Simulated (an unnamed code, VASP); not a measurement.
# Cross-check of HfBe2 between VASP and the unnamed code

Aim: how closely do two programs agree when they are given the same cell, functional and k mesh? The cell is taken from a series of VASP runs on this material, whose earlier steps may have relaxed, scaled or displaced it; both programs get it as it stands.

Method: plane waves, with VASP 6.6.1 beside it; relaxation of cell and atoms at PBEsol with D3(BJ), in the unnamed code.

**1. Set-up**

The structure is hexagonal, space group P6/mmm (No. 191). The conventional cell has a = 3.715 Å, b = 3.715 Å, c = 3.113 Å, α = 90.00°, β = 90.00°, γ = 120.00°. Hf has 12 Be at 2.65 Å nearest. Be has 3 Be at 2.14 Å and 6 Hf at 2.65 Å nearest. Farther neighbours are not listed.

**2. The unnamed code: relaxation of cell and atoms, PBEsol with D3(BJ)**

The unnamed code runs on its default PAW (the set named soft_2) files.

The relaxed volume is the usual yardstick between codes: its relative difference is about their pressure difference at one cell divided by the bulk modulus.

input.yaml reads:

```yaml
crystal:
  lattice:
    - [3.7146952802, 0.0, 0.0]
    - [-1.85734764, 3.2170204799, 0.0]
    - [0.0, 0.0, 3.1132242027]
  atoms:
    - { symbol: Hf, position: [0.0, 0.0, 0.0] }
    - { symbol: Be, position: [0.6666666667, 0.3333333333, 0.5] }
    - { symbol: Be, position: [0.3333333333, 0.6666666667, 0.5] }
hamiltonian:
  xc: pbesol
  pseudopotentials: { kind: paw }
  dispersion: d3bj
kpoints:
  mp_grid: { grid: [12, 12, 12] }
scf:
  occupations: { method: methfessel_paxton, width: 0.15 }
relax:
  f_tol: 0.01
  max_steps: 60
  cell: { stress_tol: 0.05 }
output:
  forces: true
  stress: true
```

Command:

```
> dft run input.yaml --threads 4 --pin off --max-ram 9216MiB --backend cpu --events-out ev --progress --plain --runs-dir out
```

Numbers of over 12 decimals in the logs are rounded to 6 here.

The log of the run:

```text
Engine: dft, aarch64-unknown-linux-gnu
Pseudopotentials: kind: paw
Pseudopotential: Hf, paw, valence charge 26, recommended cutoff 420 eV (normal), Hf.paw
Pseudopotential: Be, paw, valence charge 2, recommended cutoff 420 eV (normal), Be.paw
Functional definition: PBEsol
  exchange = pbesol_x
  correlation = pbesol_c
Crystal: 3 atoms, lattice volume = 37.204 Å³
Basis set: ecut = 420 eV, 707 PW (Γ), exchange–correlation on 50×50×48 points (8 copies of the dense FFT grid, shifted against one another)
Bands: 19, of which v1, the nominal top of the filled ones, is band 15 counted from 1 (14 counted from 0)
Symmetry: 24 space group operations
Space group: P6/mmm (ITA 191), of the structure as read, at distance tolerance 3.3e-5 Å
k-points: 133 of 1728
Non-local potential: Hf, projectors of the file, l = 0: 3, l = 1: 2, l = 2: 2, l = 3: 3
Non-local potential: Be, projectors of the file, l = 0: 2, l = 1: 2, l = 2: 1
PAW form: soft (Blöchl's): semilocal exchange-correlation on the pseudo side does not see the compensation charge
PAW frozen core: Hf, regenerated for the run's functional, and the local potential with it (the file was generated under x = pbe(κ = 0.804, μ = 0.219515), c = pbe(β = 0.066725))
PAW frozen core: Be, regenerated for the run's functional, and the local potential with it (the file was generated under x = pbe(κ = 0.804, μ = 0.219515), c = pbe(β = 0.066725))
PAW one-centre angular grid: Hf, 590 points (default); XC on 64 Gauss nodes
PAW one-centre angular grid: Be, 110 points (default); XC on 64 Gauss nodes
Initial density: superposition of atomic densities (neutral atoms: chi_scale 0, normalization atom), corrected by the library's trained network
Initial wavefunctions: pseudopotential atomic-orbital guess
Functional: x = pbesol(κ = 0.804, μ = 0.123457), c = pbesol(β = 0.046)
SCF iter   1: F=—  HF=-15780.303762 eV  |F-HF|=—  |Δ(HF+E_count)|=         —  Δρ=7.09e-3  dr2=2.86e-2  ethr=1.77e-3  ⟨swp⟩=5.0  Hψ=10676  notcnv=0
preconditioner: auto → none  [metal: Δε(μ)=0.033 eV  Ē_g=16.341 eV  σ=0.150 eV  W_gap=0.19  n_scr=8 (ndim 8)  ℏωp=32.2 eV  f_vac=0.000  D(μ)=1.71/eV (n_scr^D=20)  sad-step TF]
SCF iter   2: F=—  HF=-15780.298411 eV  |F-HF|=—  |Δ(HF+E_count)|=   5.35e-3  S|Δr|=    0.00e0  Δρ=4.18e-3  dr2=9.71e-3  ethr=9.55e-5  ⟨swp⟩=1.0  Hψ=3591  notcnv=0
SCF iter   3: F=—  HF=-15780.295886 eV  |F-HF|=—  |Δ(HF+E_count)|=   2.53e-3  S|Δr|=    0.00e0  Δρ=8.20e-4  dr2=3.68e-4  ethr=3.24e-5  ⟨swp⟩=2.9  Hψ=4236  notcnv=0  defer=3
SCF iter   4: F=—  HF=-15780.295545 eV  |F-HF|=—  |Δ(HF+E_count)|=   3.41e-4  S|Δr|=    0.00e0  Δρ=2.46e-4  dr2=1.27e-5  ethr=1.23e-6  ⟨swp⟩=2.0  Hψ=4513  notcnv=0
SCF iter   5: F=—  HF=-15780.295561 eV  |F-HF|=—  |Δ(HF+E_count)|=   1.58e-5  S|Δr|=    0.00e0  Δρ=4.35e-5  dr2=7.75e-7  ethr=4.22e-8  ⟨swp⟩=2.0  Hψ=4408  notcnv=0
SCF iter   6: F=—  HF=-15780.295560 eV  |F-HF|=—  |Δ(HF+E_count)|=   9.49e-7  S|Δr|=    0.00e0  Δρ=1.29e-5  dr2=1.02e-7  ethr=3.33e-10  ⟨swp⟩=4.7  Hψ=9606  notcnv=0
SCF iter   7: F=-15780.295560 eV  HF=-15780.295560 eV  |F-HF|=2.11e-10  |Δ(HF+E_count)|=   4.12e-8  S|Δr|=    0.00e0  Δρ=2.64e-6  dr2=8.15e-10  ethr=3.33e-10  ⟨swp⟩=4.0  Hψ=8575  notcnv=0
SCF 1 converged in 7 iterations: F = -15780.295560 eV  dr2 = 8.15e-10
  greatest PAW one-centre occupation: 0.998 electrons in one spin orbital (limit 2), on the Hf atom at site 0 (counted from 0), in its partial waves of l = 3
relax step   1: F+E_penalty+E_count = -15780.29555965 eV  Δ(F+E_penalty+E_count) = +0.000e0 eV  max|allowed force component| = 4.780e-17 eV/Å  Δτ_max = 0.0000 Å  P = -0.135 GPa  Ω = 37.204 Å³  (7 SCF iters, dr2 threshold 1.00e-7 eV, accepted)
[...]
relax step   2: F+E_penalty+E_count = -15780.29558807 eV  Δ(F+E_penalty+E_count) = -2.842e-5 eV  max|allowed force component| = 9.252e-17 eV/Å  Δτ_max = 0.0000 Å  P = +0.065 GPa  Ω = 37.150 Å³  energy of the carried Pulay correction = +1.171e-5 eV  (4 SCF iters, dr2 threshold 7.07e-8 eV, accepted)
[...]
relax step   3: F+E_penalty+E_count = -15780.29558773 eV  Δ(F+E_penalty+E_count) = +3.373e-7 eV  max|allowed force component| = 6.322e-17 eV/Å  Δτ_max = 0.0000 Å  P = -0.007 GPa  Ω = 37.168 Å³  energy of the carried Pulay correction = +7.336e-6 eV  (3 SCF iters, dr2 threshold 2.61e-8 eV, accepted)
[...]
relax step   4: F+E_penalty+E_count = -15780.29558020 eV  Δ(F+E_penalty+E_count) = +7.535e-6 eV  max|allowed force component| = 6.168e-17 eV/Å  Δτ_max = 0.0000 Å  P = -0.008 GPa  Ω = 37.168 Å³  stress off target by 3.39e-2 GPa  SCF on the basis re-selected at this cell (its energy is not comparable with the rows above)  (4 SCF iters)
basis re-selected at this cell: Δ(F+E_penalty+E_count) = +7.535e-6 eV, ΔP = -0.000 GPa vs the last step (what re-selecting the basis moved, of the pressure what is left beyond the Pulay correction that the steps carried, after the strain that the cell walked since its last selection, with what the two solves' SCF thresholds leave and, on support functions, any second-order correction that the steps lacked; it is no m [...]
SCF converged after 4 iterations
Stability not checked: this state was not tested for a lower state beside it, because cold or Methfessel-Paxton smearing, or corrected tetrahedra, fill the levels in a way that the test cannot read (fill_not_monotonic; see scf.lower_state_search)
Free energy (F): -15780.295580 eV
Harris-Foulkes:  -15780.295580 eV  (|F-HF|=1.09e-11)
Internal energy: -15780.295452 eV  (E = F + TS)
E sigma→0 (E₀):  -15780.295548 eV
Entropy (-TS):   -0.000128 eV (-0.043 meV/atom)
Fermi energy:    14.236753 eV
--- Per-component energies (eV) ---
  E_band       = -46.138522
  E_kinetic    = 465.891023
  E_local      = -6075.923492  (includes V_loc(G=0)·N_el)
  E_nonlocal   = -1228.410147
  E_hartree    = 2842.056655
  E_xc         = -337.194435
  E_vxc        = -307.875077  (∫ρ·V_xc dr)
  E_paw        = -6922.187075  (= ΣΔE_a)
  E_vpaw       = 1416.065815  (= ΣTr[D̂ρ^β])
  E_aug_tail   = -0.000002  (compensation charges beyond the density's cutoff)
  E_ewald      = -4524.698201
  E_disp       = -1.099933  (pairwise vdW)
  E_core_change = 1.270154  (= ΣΔE_core)
  E_smearing   = -0.000128  (= −TS)
  E_closure    = 0.000000  (closes the sum)
  Σ components = -15780.295580   (vs F -15780.295580, Δ=0.00e0)
--- Forces (eV/Å), atoms counted from 1 ---
  atom   1  Hf     0.00000000     0.00000000     0.00000000
  atom   2  Be    -0.00000000     0.00000000    -0.00000000
  atom   3  Be     0.00000000    -0.00000000     0.00000000
  max |Σ_I F_I| component: 2.31e-18 eV/Å
--- Stress (GPa, compression-positive) ---
        0.005480      -0.000000       0.000000
       -0.000000       0.005480       0.000000
        0.000000       0.000000      -0.033885
  P = ⅓ Tr σ = -0.0076 GPa (-0.076 kbar)
--- Relaxed structure (3 steps of the walk, 3 accepted, 1 SCFs on fresh bases) ---
  F+E_penalty+E_count = -15780.29558020 eV   max|allowed force component| = 6.168e-17 eV/Å   (the final SCF, on the basis selected at the relaxed cell)
  cell:  # Å, volume = 37.1682 Å³
    - [3.712219, -5.769660592684924e-11, 0]
    - [-1.856109, 3.214876, 0]
    - [0, 0, 3.114392]
  atoms:
    - { symbol: Hf, position: [0, 0, 0] }
    - { symbol: Be, position: [0.666667, 0.333333, 0.500000] }
    - { symbol: Be, position: [0.333333, 0.666667, 0.500000] }
```

It took 8.5 s on 4 threads of Arm Neoverse N1, shared host; peak memory 0.39 GiB.

**3. VASP: relaxation of cell and atoms, PBEsol with D3(BJ)**

The same cell, functional, mesh and smearing now go to VASP, with its own data sets and cutoff.

Lines of VASP's logs that name or quote its potential files are left out.

INCAR reads:

```
SYSTEM = HfBe2
PREC = Accurate
ENCUT = 450
EDIFF = 1E-06
NELM = 100
ISMEAR = 1
SIGMA = 0.15
LREAL = .FALSE.
ALGO = Normal
GGA = PS
IVDW = 12
NBANDS = 13
LASPH = .TRUE.
LORBIT = 11
LWAVE = .FALSE.
LCHARG = .FALSE.
KPAR = 4
IBRION = 2
NSW = 50
ISIF = 3
EDIFFG = -0.006
```

POSCAR reads:

```
HfBe2
1.0
    3.7146952802      0.0000000000      0.0000000000
   -1.8573476400      3.2170204799      0.0000000000
    0.0000000000      0.0000000000      3.1132242027
Hf Be
1 2
Direct
    0.0000000000      0.0000000000      0.0000000000
    0.6666666667      0.3333333333      0.5000000000
    0.3333333333      0.6666666667      0.5000000000
```

KPOINTS reads:

```
Automatic mesh
0
Gamma
12 12 12
0 0 0
```

Potentials, in the order of the species: Hf_pv and Be (PBE family, release 64).

Command:

```
> mpirun -np 4 vasp_std
```

The log of the run:

```text
[banner, memory and clock lines left out]
running    4 mpi-ranks, on    1 nodes
 distrk:  each k-point on    1 cores,    4 groups
 distr:  one band on    1 cores,    1 groups

 POSCAR found type information on POSCAR HfBe
 POSCAR found :  2 types and       3 ions
|                                                                             |
|               ----> ADVICE to this user running VASP <----                  |
|                                                                             |
|     You enforced a specific xc type in the INCAR file but a different       |
|     [... a line on the potential file left out ...]
|     I HOPE YOU KNOW WHAT YOU ARE DOING!                                     |
|                                                                             |

 LDA part: xc-table for (Slater+PW92), standard interpolation
 POSCAR, INCAR and KPOINTS ok, starting setup
 FFT: planning ... GRIDC
 FFT: planning ... GRID_SOFT
 FFT: planning ... GRID
 WAVECAR not read
 entering main loop
       N       E                     dE             d eps       ncg     rms          rms(c)
DAV:   1     0.166900810833E+02    0.16690E+02   -0.65588E+03  3458   0.867E+02
DAV:   2    -0.196646279798E+02   -0.36355E+02   -0.34465E+02  4342   0.185E+02
DAV:   3    -0.208088260876E+02   -0.11442E+01   -0.11254E+01  4707   0.248E+01
DAV:   4    -0.208207511406E+02   -0.11925E-01   -0.11905E-01  4111   0.298E+00
DAV:   5    -0.208208981535E+02   -0.14701E-03   -0.14700E-03  4750   0.286E-01    0.530E+01
DAV:   6    -0.191298869304E+02    0.16910E+01   -0.27533E+00  4008   0.969E+00    0.371E+01
DAV:   7    -0.190428485716E+02    0.87038E-01   -0.14713E+00  4303   0.734E+00    0.635E+00
DAV:   8    -0.189641283513E+02    0.78720E-01   -0.38289E-01  3788   0.363E+00    0.651E-01
DAV:   9    -0.189625281635E+02    0.16002E-02   -0.17458E-02  4330   0.105E+00    0.351E-01
DAV:  10    -0.189624646365E+02    0.63527E-04   -0.56206E-04  4283   0.164E-01    0.257E-01
DAV:  11    -0.189624632163E+02    0.14202E-05   -0.67139E-05  4336   0.499E-02    0.356E-02
DAV:  12    -0.189624619400E+02    0.12763E-05   -0.74532E-06  4203   0.179E-02    0.207E-02
DAV:  13    -0.189624622757E+02   -0.33568E-06   -0.30255E-07  2264   0.414E-03
   1 F= -.20060978E+02 E0= -.20060955E+02  d E =-.200610E+02
 curvature:   0.00 expect dE= 0.000E+00 dE for cont linesearch  0.000E+00
 trial: gam= 0.00000 g(F)=  0.344E-50 g(S)=  0.114E-05 ort = 0.000E+00 (trialstep = 0.100E+01)
 search vector abs. value=  0.114E-05
 reached required accuracy - stopping structural energy minimisation
```

OUTCAR, selected parts (step 3):

```text
ion  position               nearest neighbor table
   1  0.000  0.000  0.000-   2 2.65   3 2.65   2 2.65   3 2.65   3 2.65   3 2.65   2 2.65   2 2.65
                             2 2.65   2 2.65   3 2.65   3 2.65
   2  0.667  0.333  0.500-   3 2.14   3 2.14   3 2.14   1 2.65   1 2.65   1 2.65   1 2.65   1 2.65
                             1 2.65
   3  0.333  0.667  0.500-   2 2.14   2 2.14   2 2.14   1 2.65   1 2.65   1 2.65   1 2.65   1 2.65
                             1 2.65

  LATTYP: Found a hexagonal cell.
 ALAT       =     3.7146952802
 C/A-ratio  =     0.8380833333

 Subroutine GETGRP returns: Found 24 space group operations
 (whereof 24 operations were pure point group operations)

The static configuration has the point symmetry D_6h.

 Found    133 irreducible k-points:

   k-points           NKPTS =    133   k-points in BZ     NKDIM =    133   number of bands    NBANDS=     13

   dimension x,y,z NGX =    28 NGY =   28 NGZ =   24
   dimension x,y,z NGXF=    56 NGYF=   56 NGZF=   48

   ENCUT  =  450.0 eV  33.07 Ry    5.75 a.u.   6.43  6.43  5.38*2*pi/ulx,y,z

   NELECT =      14.0000    total number of electrons

 k-points in reciprocal lattice and weights: Automatic mesh
   0.00000000  0.00000000  0.00000000       0.001
   0.08333333  0.00000000  0.00000000       0.003
   0.16666667  0.00000000  0.00000000       0.003
   0.25000000  0.00000000  0.00000000       0.003
   0.33333333  0.00000000  0.00000000       0.003
   0.41666667  0.00000000  0.00000000       0.003
   0.50000000  0.00000000  0.00000000       0.002
   0.08333333  0.08333333  0.00000000       0.003
   0.16666667  0.08333333  0.00000000       0.007
[...]
0.33333333  0.25000000  0.50000000       0.007
   0.33333333  0.33333333  0.50000000       0.001

 average (electrostatic) potential at core
       1 -36.2915       2 -33.4256       3 -33.4256

 E-fermi :   4.7425

 k-point     1 :       0.0000    0.0000    0.0000
  band No.  band energies     occupation
    ...
      3     -24.5984      2.00000
      4      -3.4452      2.00000
      5       3.6403      2.00000
      6       3.6403      2.00000
      7       4.2461      2.00003
      8       8.7595      0.00000
      9       9.6008      0.00000
     10       9.6008      0.00000
     11      10.7231      0.00000
     12      10.7231      0.00000
    ...

 k-point     2 :       0.0833    0.0000    0.0000
  band No.  band energies     occupation
    ...
      3     -24.5973      2.00000
      4      -3.3335      2.00000
      5       3.4588      2.00000
      6       3.7148      2.00000
      7       4.2534      2.00004
      8       8.2267      0.00000
      9       9.5667      0.00000
     10      10.2566      0.00000
     11      10.3157      0.00000
     12      10.4551      0.00000
    ...

 k-point     3 :       0.1667    0.0000    0.0000
  band No.  band energies     occupation
    ...
      3     -24.5942      2.00000
      4      -3.0079      2.00000
      5       2.9913      2.00000
      6       3.9255      2.00000
      7       4.2577      2.00005
      8       7.5569     -0.00000
      9       9.4756      0.00000
     10       9.5560      0.00000
     11       9.9196      0.00000
     12      11.2524      0.00000
    ...

 Edisp (eV)   -1.09852

  Total       0.00594     0.00594     0.00062     0.00000    -0.00000     0.00000
  in kB       0.25580     0.25580     0.02657     0.00000    -0.00000     0.00000
  external pressure =        0.18 kB  Pullay stress =        0.00 kB

  energy-cutoff  :      450.00
  volume of cell :       37.20
      direct lattice vectors                 reciprocal lattice vectors
     3.714695280  0.000000000  0.000000000     0.269201085  0.155423319  0.000000000
    -1.857347640  3.217020480  0.000000000     0.000000000  0.310846638  0.000000000
     0.000000000  0.000000000  3.113224203     0.000000000  0.000000000  0.321210403

 POSITION                                       TOTAL-FORCE (eV/Angst)
 -----------------------------------------------------------------------------------
      0.00000      0.00000      0.00000        -0.000000      0.000000      0.000000
      1.85735      1.07234      1.55661        -0.000000     -0.000000      0.000000
     -0.00000      2.14468      1.55661         0.000000      0.000000     -0.000000
 -----------------------------------------------------------------------------------
    total drift:                               -0.000000      0.000000      0.000000

  FREE ENERGIE OF THE ION-ELECTRON SYSTEM (eV)
  ---------------------------------------------------
  free  energy   TOTEN  =       -20.0609779726 eV

  energy  without entropy=      -20.0609089138  energy(sigma->0) =      -20.06095495

 reached required accuracy - stopping structural energy minimisation

 total charge
# of ion       s       p       d       tot
------------------------------------------
    1        0.335   6.553   1.597   8.486
    2        0.473   0.724   0.000   1.197
    3        0.473   0.724   0.000   1.197
--------------------------------------------------
tot          1.282   8.001   1.597  10.880

[... 3 further parts left out ...]
```

CONTCAR:

```
HfBe2
   1.00000000000000
     3.7146952801999999    0.0000000000000000    0.0000000000000000
    -1.8573476400000000    3.2170204799000000    0.0000000000000000
     0.0000000000000000    0.0000000000000000    3.1132242027000001
  Hf              Be
     1     2
Direct
     0.0000000000000000    0.0000000000000000    0.0000000000000000
     0.6666666667000030    0.3333333332999970    0.5000000000000000
     0.3333333332999970    0.6666666667000030    0.5000000000000000
```

Harder data sets than Hf_pv exist (the GW ones), and pressures, volumes and forces can shift noticeably with them. Dispersion corrections of this kind ignore metallic screening and tend to overbind metals.

**4. Side by side**

Known differences besides the potentials themselves: both relaxations stop at a tolerance, which leaves soft axes loose, and VASP keeps its plane-wave basis; the data sets hold 30 valence electrons in the unnamed code (default PAW (the set named soft_2) files) and 14 in VASP; the cutoff is 420 eV in the unnamed code and 450 eV in VASP; the unnamed code makes its cores anew for this functional, VASP keeps those of its PBE data sets; the unnamed code adds a Pulay correction to the stress that steers its cell, VASP none. Total energies have different zeros and are not compared.

Compared:

| quantity | unnamed code | VASP | difference |
| --- | --- | --- | --- |
| volume (Å³) | 37.17 | 37.20 | -0.10 % |
| edge a after relaxation, in the typed setting (Å) | 3.712 | 3.715 | -0.07 % |
| edge c after relaxation, in the typed setting (Å) | 3.114 | 3.113 | +0.04 % |

The walks stopped with -0.01 GPa left in the unnamed code and 0.02 GPa in VASP; each walk ends within a tolerance, so the volume difference is uncertain by about these residues over the bulk modulus, most in soft cells.

**5. What came out**

```
difference in volume (relaxation of cell and atoms, PBEsol with D3(BJ)) : -0.096 %
```

In words: The difference in volume is -0.096 % (relaxation of cell and atoms, PBEsol with D3(BJ)), within the 1.2 % picked in this series as the mark of a large difference, as far as the stopping tolerances let one tell. Such differences can come from data sets, numerical settings and the points named under the comparisons, not from the functional's error against experiment.

[Lines on the potential files, build, host, timing and source positions are cut from VASP's logs without a mark.]

[Logs are printed without paths, hosts, clocks, repeated set-up lines and the standing remarks that a program may print on its own settings, such as how far it seeks lower states.]

[Hosts, paths, dates, database ids (printed as entryN), source tags and the programs' standing remarks are cut or masked in the printed files.]
